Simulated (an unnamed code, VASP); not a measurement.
# Cross-check of TaC between VASP and the unnamed code, part 2 of 2

Aim: how closely do two programs agree when they are given the same cell, functional and k mesh? The cell is taken from a series of runs on this material, whose earlier steps may have relaxed, scaled, displaced or heated it; both programs get it as it stands.

VASP 6.6.1 and the unnamed code.

So far: Starting point; the unnamed code: zone-centre phonons, LDA.

### 3. VASP: zone-centre phonons, LDA

Level of this step: LDA; plane waves and PAW (C, Ta_pv) (VASP).

The same cell, functional (in two slightly different forms), mesh and smearing now go to VASP, with its own data sets.

Lines of VASP's logs that name or quote its potential files are left out.

Input file INCAR:

```
SYSTEM = TaC
PREC = Accurate
ENCUT = 600
EDIFF = 1E-08
NELM = 120
ISMEAR = 1
SIGMA = 0.2
LREAL = .FALSE.
ALGO = Normal
GGA = CA
NBANDS = 13
LASPH = .TRUE.
LORBIT = 11
LWAVE = .FALSE.
LCHARG = .FALSE.
ISIF = 2
IBRION = 8
GGA_COMPAT = .FALSE.
KPAR = 2
```

Input file POSCAR:

```
TaC
1.0
   -0.0473992745      2.1880771246      2.2117730037
    2.1880771246     -0.0473992745      2.2117730037
    2.1406778501      2.1406778501      0.0000000000
C Ta
1 1
Direct
    0.5000000000      0.5000000000      0.5000000000
    0.0000000000      0.0000000000      0.0000000000
```

Input file KPOINTS:

```
Automatic mesh
0
Gamma
16 16 16
0 0 0
```

PAW data sets: C and Ta_pv (LDA family, release 64).

On the command line:

```bash
mpirun -np 2 vasp_std
```

Numbers of over 12 decimals in the logs are rounded to 6 here.

Output:

```text
[banner, memory and clock lines left out]
running    2 mpi-ranks, on    1 nodes
 distrk:  each k-point on    1 cores,    2 groups
 distr:  one band on    1 cores,    1 groups

 POSCAR found type information on POSCAR C Ta
 POSCAR found :  2 types and       2 ions
 LDA part: xc-table for (Slater(with rela. corr.)+CA(PZ))
 , standard interpolation
 POSCAR, INCAR and KPOINTS ok, starting setup
 FFT: planning ... GRIDC
 FFT: planning ... GRID_SOFT
 FFT: planning ... GRID
 WAVECAR not read
 entering main loop
       N       E                     dE             d eps       ncg     rms          rms(c)
DAV:   1     0.867369729218E+02    0.86737E+02   -0.86655E+03 16146   0.127E+03
DAV:   2    -0.247191314885E+02   -0.11146E+03   -0.10635E+03 19166   0.319E+02
DAV:   3    -0.277262128331E+02   -0.30071E+01   -0.29741E+01 20014   0.467E+01
DAV:   4    -0.277483407525E+02   -0.22128E-01   -0.22104E-01 17742   0.433E+00
DAV:   5    -0.277484906034E+02   -0.14985E-03   -0.14984E-03 19915   0.329E-01    0.264E+01
DAV:   6    -0.243334037247E+02    0.34151E+01   -0.91730E+00 18865   0.272E+01    0.986E+00
DAV:   7    -0.242909983069E+02    0.42405E-01   -0.45682E-01 18916   0.529E+00    0.630E+00
DAV:   8    -0.242591967205E+02    0.31802E-01   -0.10167E-01 19151   0.225E+00    0.106E+00
DAV:   9    -0.242540504667E+02    0.51463E-02   -0.13329E-02 18761   0.718E-01    0.113E-01
DAV:  10    -0.242540297451E+02    0.20722E-04   -0.69292E-04 19631   0.318E-01    0.420E-02
DAV:  11    -0.242539839050E+02    0.45840E-04   -0.88370E-05 19361   0.820E-02    0.758E-03
DAV:  12    -0.242539844486E+02   -0.54364E-06   -0.85567E-06 19066   0.259E-02    0.478E-03
DAV:  13    -0.242539843500E+02    0.98578E-07   -0.98993E-08 20229   0.295E-03    0.327E-03
DAV:  14    -0.242539843121E+02    0.37956E-07   -0.10366E-07 19316   0.230E-03    0.278E-04
DAV:  15    -0.242539843114E+02    0.63847E-09   -0.25337E-09  9903   0.445E-04
   1 F= -.24253984E+02 E0= -.24254614E+02  d E =0.188850E-02
 Linear response reoptimize wavefunctions to high precision
DAV:   1    -0.242539843114E+02    0.95497E-11   -0.24476E-10 11273   0.138E-04
 Linear response DOF=           4
 Linear response progress:
  Degree of freedom:   1/  4
       N       E                     dE             d eps       ncg     rms          rms(c)
RMM:   1    -0.125868533873E+00   -0.12587E+00    0.21363E-02 63128   0.222E+00
RMM:   2    -0.120358562696E+00    0.55100E-02   -0.35940E-03 49464   0.419E-01    0.165E-01
RMM:   3    -0.120607992206E+00   -0.24943E-03   -0.99106E-04 43826   0.197E-01    0.765E-02
RMM:   4    -0.121504330518E+00   -0.89634E-03   -0.52019E-04 46202   0.136E-01    0.166E-02
RMM:   5    -0.121535919805E+00   -0.31589E-04   -0.21102E-05 51473   0.354E-02    0.368E-03
RMM:   6    -0.121550265796E+00   -0.14346E-04   -0.17928E-06 53060   0.816E-03    0.134E-03
RMM:   7    -0.121540481301E+00    0.97845E-05   -0.17667E-07 53556   0.238E-03    0.243E-04
RMM:   8    -0.121542741429E+00   -0.22601E-05   -0.29481E-08 55197   0.797E-04    0.117E-04
RMM:   9    -0.121541817593E+00    0.92384E-06   -0.21939E-08 54452   0.282E-04    0.156E-05
RMM:  10    -0.121541688427E+00    0.12917E-06   -0.18527E-08 59775   0.963E-05    0.674E-06
RMM:  11    -0.121541738265E+00   -0.49837E-07   -0.10355E-08 56998   0.340E-05    0.216E-06
RMM:  12    -0.121541760146E+00   -0.21881E-07   -0.24780E-09 55470   0.164E-05    0.668E-07
RMM:  13    -0.121541755252E+00    0.48939E-08   -0.30977E-09 42192   0.946E-06    0.524E-07
 first order change of Fermi-energy  -0.83261E-05
 force on displaced ion       1 direction 1 : -15.161  -0.177   0.000
 Linear response progress:
  Degree of freedom:   2/  4
       N       E                     dE             d eps       ncg     rms          rms(c)
RMM:   1    -0.124283479070E+00   -0.12428E+00    0.30308E-02 35532   0.217E+00
RMM:   2    -0.119742405504E+00    0.45411E-02   -0.34253E-03 27851   0.407E-01    0.161E-01
RMM:   3    -0.119992918092E+00   -0.25051E-03   -0.94512E-04 24515   0.192E-01    0.748E-02
RMM:   4    -0.120872578868E+00   -0.87966E-03   -0.49967E-04 25643   0.134E-01    0.160E-02
RMM:   5    -0.120898020953E+00   -0.25442E-04   -0.19285E-05 29007   0.336E-02    0.351E-03
RMM:   6    -0.120907690674E+00   -0.96697E-05   -0.14329E-06 29636   0.744E-03    0.119E-03
RMM:   7    -0.120898946325E+00    0.87443E-05   -0.17923E-07 29962   0.215E-03    0.222E-04
RMM:   8    -0.120901203377E+00   -0.22571E-05   -0.58598E-08 30376   0.737E-04    0.108E-04
RMM:   9    -0.120899965210E+00    0.12382E-05   -0.26141E-08 29385   0.283E-04    0.147E-05
RMM:  10    -0.120899861820E+00    0.10339E-06   -0.14231E-08 33161   0.926E-05    0.792E-06
RMM:  11    -0.120899950207E+00   -0.88387E-07   -0.12378E-08 30443   0.343E-05    0.154E-06
RMM:  12    -0.120899967301E+00   -0.17094E-07    0.77270E-11 31540   0.147E-05    0.660E-07
RMM:  13    -0.120899968158E+00   -0.85727E-09   -0.60813E-09 21637   0.738E-06    0.314E-07
 first order change of Fermi-energy   0.46052E-04
 force on displaced ion       1 direction 3 :   0.000   0.000 -13.144
 Linear response progress:
  Degree of freedom:   3/  4
       N       E                     dE             d eps       ncg     rms          rms(c)
RMM:   1    -0.137908682383E+00   -0.13791E+00    0.10876E+01 29203   0.260E+01
RMM:   2    -0.167581473865E+00   -0.29673E-01   -0.28925E-02 45824   0.159E+00    0.124E-01
RMM:   3    -0.166575758341E+00    0.10057E-02   -0.14144E-03 53062   0.261E-01    0.603E-02
RMM:   4    -0.165867617585E+00    0.70814E-03   -0.24609E-04 57451   0.114E-01    0.214E-02
RMM:   5    -0.165663244777E+00    0.20437E-03   -0.25960E-05 58034   0.288E-02    0.414E-03
RMM:   6    -0.165655303448E+00    0.79413E-05   -0.42593E-06 57499   0.959E-03    0.107E-03
RMM:   7    -0.165651693823E+00    0.36096E-05   -0.17329E-06 60145   0.324E-03    0.387E-04
RMM:   8    -0.165652874287E+00   -0.11805E-05   -0.10161E-06 60195   0.138E-03    0.136E-04
RMM:   9    -0.165654116866E+00   -0.12426E-05   -0.68909E-07 58952   0.646E-04    0.496E-05
RMM:  10    -0.165654693137E+00   -0.57627E-06   -0.35818E-07 56076   0.367E-04    0.174E-05
RMM:  11    -0.165654849661E+00   -0.15652E-06   -0.22639E-07 62381   0.196E-04    0.785E-06
RMM:  12    -0.165654882636E+00   -0.32975E-07   -0.12390E-07 60457   0.111E-04    0.200E-06
RMM:  13    -0.165654862883E+00    0.19753E-07   -0.81029E-08 59227   0.674E-05    0.445E-06
RMM:  14    -0.165654881578E+00   -0.18694E-07   -0.48209E-08 52403   0.436E-05    0.395E-06
RMM:  15    -0.165654907023E+00   -0.25446E-07   -0.29574E-08 54236   0.314E-05    0.271E-06
RMM:  16    -0.165654909474E+00   -0.24503E-08   -0.19832E-08 42705   0.212E-05    0.286E-06
 first order change of Fermi-energy   0.35772E-03
 force on displaced ion       2 direction 1 : -15.162  -0.177   0.000
 Linear response progress:
  Degree of freedom:   4/  4
       N       E                     dE             d eps       ncg     rms          rms(c)
RMM:   1    -0.140074523338E+00   -0.14007E+00    0.10722E+01 16707   0.257E+01
RMM:   2    -0.169081958896E+00   -0.29007E-01   -0.28805E-02 25658   0.159E+00    0.116E-01
RMM:   3    -0.168132928613E+00    0.94903E-03   -0.13264E-03 29733   0.254E-01    0.567E-02
RMM:   4    -0.167463173433E+00    0.66976E-03   -0.20542E-04 31927   0.106E-01    0.206E-02
RMM:   5    -0.167255108468E+00    0.20806E-03   -0.21195E-05 32219   0.272E-02    0.384E-03
RMM:   6    -0.167251991197E+00    0.31173E-05   -0.41718E-06 31825   0.924E-03    0.100E-03
RMM:   7    -0.167249345653E+00    0.26455E-05   -0.21301E-06 33494   0.312E-03    0.370E-04
RMM:   8    -0.167250609599E+00   -0.12639E-05   -0.12464E-06 33096   0.134E-03    0.109E-04
RMM:   9    -0.167251612154E+00   -0.10026E-05   -0.61553E-07 32147   0.624E-04    0.472E-05
RMM:  10    -0.167252131030E+00   -0.51888E-06   -0.35734E-07 32462   0.338E-04    0.163E-05
RMM:  11    -0.167252281193E+00   -0.15016E-06   -0.14604E-07 34050   0.183E-04    0.469E-06
RMM:  12    -0.167252318974E+00   -0.37781E-07   -0.79189E-08 35427   0.100E-04    0.202E-06
RMM:  13    -0.167252305278E+00    0.13696E-07   -0.36137E-08 31059   0.605E-05    0.396E-06
RMM:  14    -0.167252319326E+00   -0.14048E-07   -0.19390E-08 26612   0.386E-05    0.358E-06
RMM:  15    -0.167252342169E+00   -0.22843E-07   -0.94343E-09 29155   0.275E-05    0.241E-06
RMM:  16    -0.167252346437E+00   -0.42673E-08   -0.56606E-09 22698   0.183E-05    0.241E-06
 first order change of Fermi-energy   0.18376E-03
 force on displaced ion       2 direction 3 :  -0.000  -0.000 -13.144
 Linear response finished
```

OUTCAR, selected parts (step 3):

```text
ion  position               nearest neighbor table
   1  0.500  0.500  0.500-   2 2.19   2 2.19   2 2.19   2 2.19   2 2.21   2 2.21
   2  0.000  0.000  0.000-   1 2.19   1 2.19   1 2.19   1 2.19   1 2.21   1 2.21

  LATTYP: Found a body centered orthorhombic cell.
 ALAT       =     3.0273756483
 B/A-ratio  =     1.0442843602
 C/A-ratio  =     1.4611817367

 Subroutine GETGRP returns: Found  8 space group operations
 (whereof  8 operations were pure point group operations)

The static configuration has the point symmetry D_2h.

 Found    621 irreducible k-points:

   k-points           NKPTS =    621   k-points in BZ     NKDIM =    621   number of bands    NBANDS=     13

   dimension x,y,z NGX =    28 NGY =   28 NGZ =   24
   dimension x,y,z NGXF=    56 NGYF=   56 NGZF=   48

   ENCUT  =  600.0 eV  44.10 Ry    6.64 a.u.   6.21  6.21  6.05*2*pi/ulx,y,z

   NELECT =      15.0000    total number of electrons

 k-points in reciprocal lattice and weights: Automatic mesh
   0.00000000  0.00000000  0.00000000       0.000
   0.06250000  0.00000000  0.00000000       0.001
   0.12500000  0.00000000  0.00000000       0.001
   0.18750000  0.00000000  0.00000000       0.001
   0.25000000  0.00000000  0.00000000       0.001
   0.31250000  0.00000000  0.00000000       0.001
   0.37500000  0.00000000  0.00000000       0.001
   0.43750000  0.00000000  0.00000000       0.001
   0.50000000  0.00000000  0.00000000       0.000
[...]
0.25000000  0.25000000  0.50000000       0.000
  -0.25000000  0.25000000  0.50000000       0.000

 average (electrostatic) potential at core
       1 -50.4406       2 -35.0254

  Total        1.4116244      1.4116244      0.2361968      1.1641252      0.0000000      0.0000000
  in kB      106.8409595    106.8409595     17.8769152     88.1086003      0.0000000      0.0000000
  external PRESSURE =      77.1862781 kB  Pullay stress =       0.0000000 kB

  energy-cutoff  :      600.00
  volume of cell :       21.17
      direct lattice vectors                 reciprocal lattice vectors
    -0.047399274  2.188077125  2.211773004    -0.223665971  0.223665971  0.226062982
     2.188077125 -0.047399274  2.211773004     0.223665971 -0.223665971  0.226062982
     2.140677850  2.140677850  0.000000000     0.233570876  0.233570876 -0.226062982

 POSITION                                       TOTAL-FORCE (eV/Angst)
 -----------------------------------------------------------------------------------
      2.14068      2.14068      2.21177         0.000000     -0.000000      0.000000
      0.00000      0.00000      0.00000        -0.000000      0.000000     -0.000000
 -----------------------------------------------------------------------------------
    total drift:                                0.000000      0.000000      0.000000

 Eigenvectors and eigenvalues of the dynamical matrix
 ----------------------------------------------------

   1 f  =   18.243024 THz   114.624300 2PiTHz  608.521776 cm-1    75.447051 meV
             X         Y         Z           dx          dy          dz
      2.140678  2.140678  2.211773     0.684745    0.684745   -0.000000
      0.000000  0.000000  0.000000    -0.176422   -0.176422    0.000000

   2 f  =   18.031749 THz   113.296823 2PiTHz  601.474416 cm-1    74.573290 meV
             X         Y         Z           dx          dy          dz
      2.140678  2.140678  2.211773     0.684746   -0.684746   -0.000000
      0.000000  0.000000  0.000000    -0.176418    0.176418    0.000000

   3 f  =   16.888174 THz   106.111524 2PiTHz  563.328836 cm-1    69.843843 meV
             X         Y         Z           dx          dy          dz
      2.140678  2.140678  2.211773    -0.000000   -0.000000   -0.968378
      0.000000  0.000000  0.000000     0.000000    0.000000    0.249487

   4 f/i=    0.000003 THz     0.000016 2PiTHz    0.000084 cm-1     0.000010 meV
             X         Y         Z           dx          dy          dz
      2.140678  2.140678  2.211773    -0.176418    0.176418    0.000000
      0.000000  0.000000  0.000000    -0.684745    0.684747    0.000000

   5 f/i=    0.000092 THz     0.000577 2PiTHz    0.003064 cm-1     0.000380 meV
             X         Y         Z           dx          dy          dz
      2.140678  2.140678  2.211773    -0.000000   -0.000000   -0.249487
      0.000000  0.000000  0.000000     0.000000    0.000000   -0.968378

   6 f/i=    0.000124 THz     0.000781 2PiTHz    0.004146 cm-1     0.000514 meV
             X         Y         Z           dx          dy          dz
      2.140678  2.140678  2.211773    -0.176423   -0.176422    0.000000
      0.000000  0.000000  0.000000    -0.684745   -0.684744    0.000000

 ELASTIC MODULI CONTR FROM IONIC RELAXATION (kBar)
 Direction    XX          YY          ZZ          XY          YZ          ZX
 --------------------------------------------------------------------------------
 XX           0.0000      0.0000      0.0000      0.0000      0.0000      0.0000
 YY           0.0000      0.0000      0.0000      0.0000      0.0000      0.0000
 ZZ           0.0000      0.0000      0.0000      0.0000      0.0000      0.0000
 XY           0.0000      0.0000      0.0000      0.0000      0.0000      0.0000
 YZ           0.0000      0.0000      0.0000      0.0000      0.0000      0.0000
 ZX           0.0000      0.0000      0.0000      0.0000      0.0000      0.0000
 --------------------------------------------------------------------------------
```

This run has no spin polarisation. Its electron count is odd, so without a moment it is a metal by construction.

### 4. Differences

Known differences besides the potentials themselves: the two LDA forms differ slightly; the data sets hold 17 valence electrons in the unnamed code (on its PAW soft_1 files) and 15 in VASP; the cutoff is 420 eV in the unnamed code and 600 eV in VASP; VASP's log shows a relativistic correction to its local exchange, the unnamed code's none. Total energies have different zeros and are not compared.

Both answers:

| quantity | unnamed code | VASP | difference |
| --- | --- | --- | --- |
| optical mode 1 (cm⁻¹) | 561.2 | 563.3 | -0.38 % |
| optical mode 2 (cm⁻¹) | 599.0 | 601.5 | -0.41 % |
| optical mode 3 (cm⁻¹) | 606.9 | 608.5 | -0.27 % |

Modes are paired by rising frequency, not by their patterns, so a pair may set unlike modes beside each other; they are those without the splitting of longitudinal modes.

### 5. Summary of results

```
r.m.s. difference of the optical zone-centre modes, each program's sorted by frequency (zone-centre phonons, LDA) : 2.1 cm⁻¹
```

In words: The r.m.s. difference of the optical zone-centre modes, each program's sorted by frequency is 2.1 cm⁻¹ (zone-centre phonons, LDA). The data sets hold unlike numbers of valence electrons (17 in the unnamed code and 15 in VASP), so part of the differences may come from the potentials. Such differences can come from data sets, numerical settings and the points named under the comparisons, not from the functional's error against experiment.

[Lines on the potential files, build, host, timing and source positions are cut from VASP's logs without a mark.]

[Logs are printed without paths, hosts, clocks, repeated set-up lines and the standing remarks that a program may print on its own settings, such as how far it seeks lower states.]

[Hosts, paths, dates, database ids (printed as entryN), source tags and the programs' standing remarks are cut or masked in the printed files.]

[VASP runs that did not converge can be left out without a line of their own.]
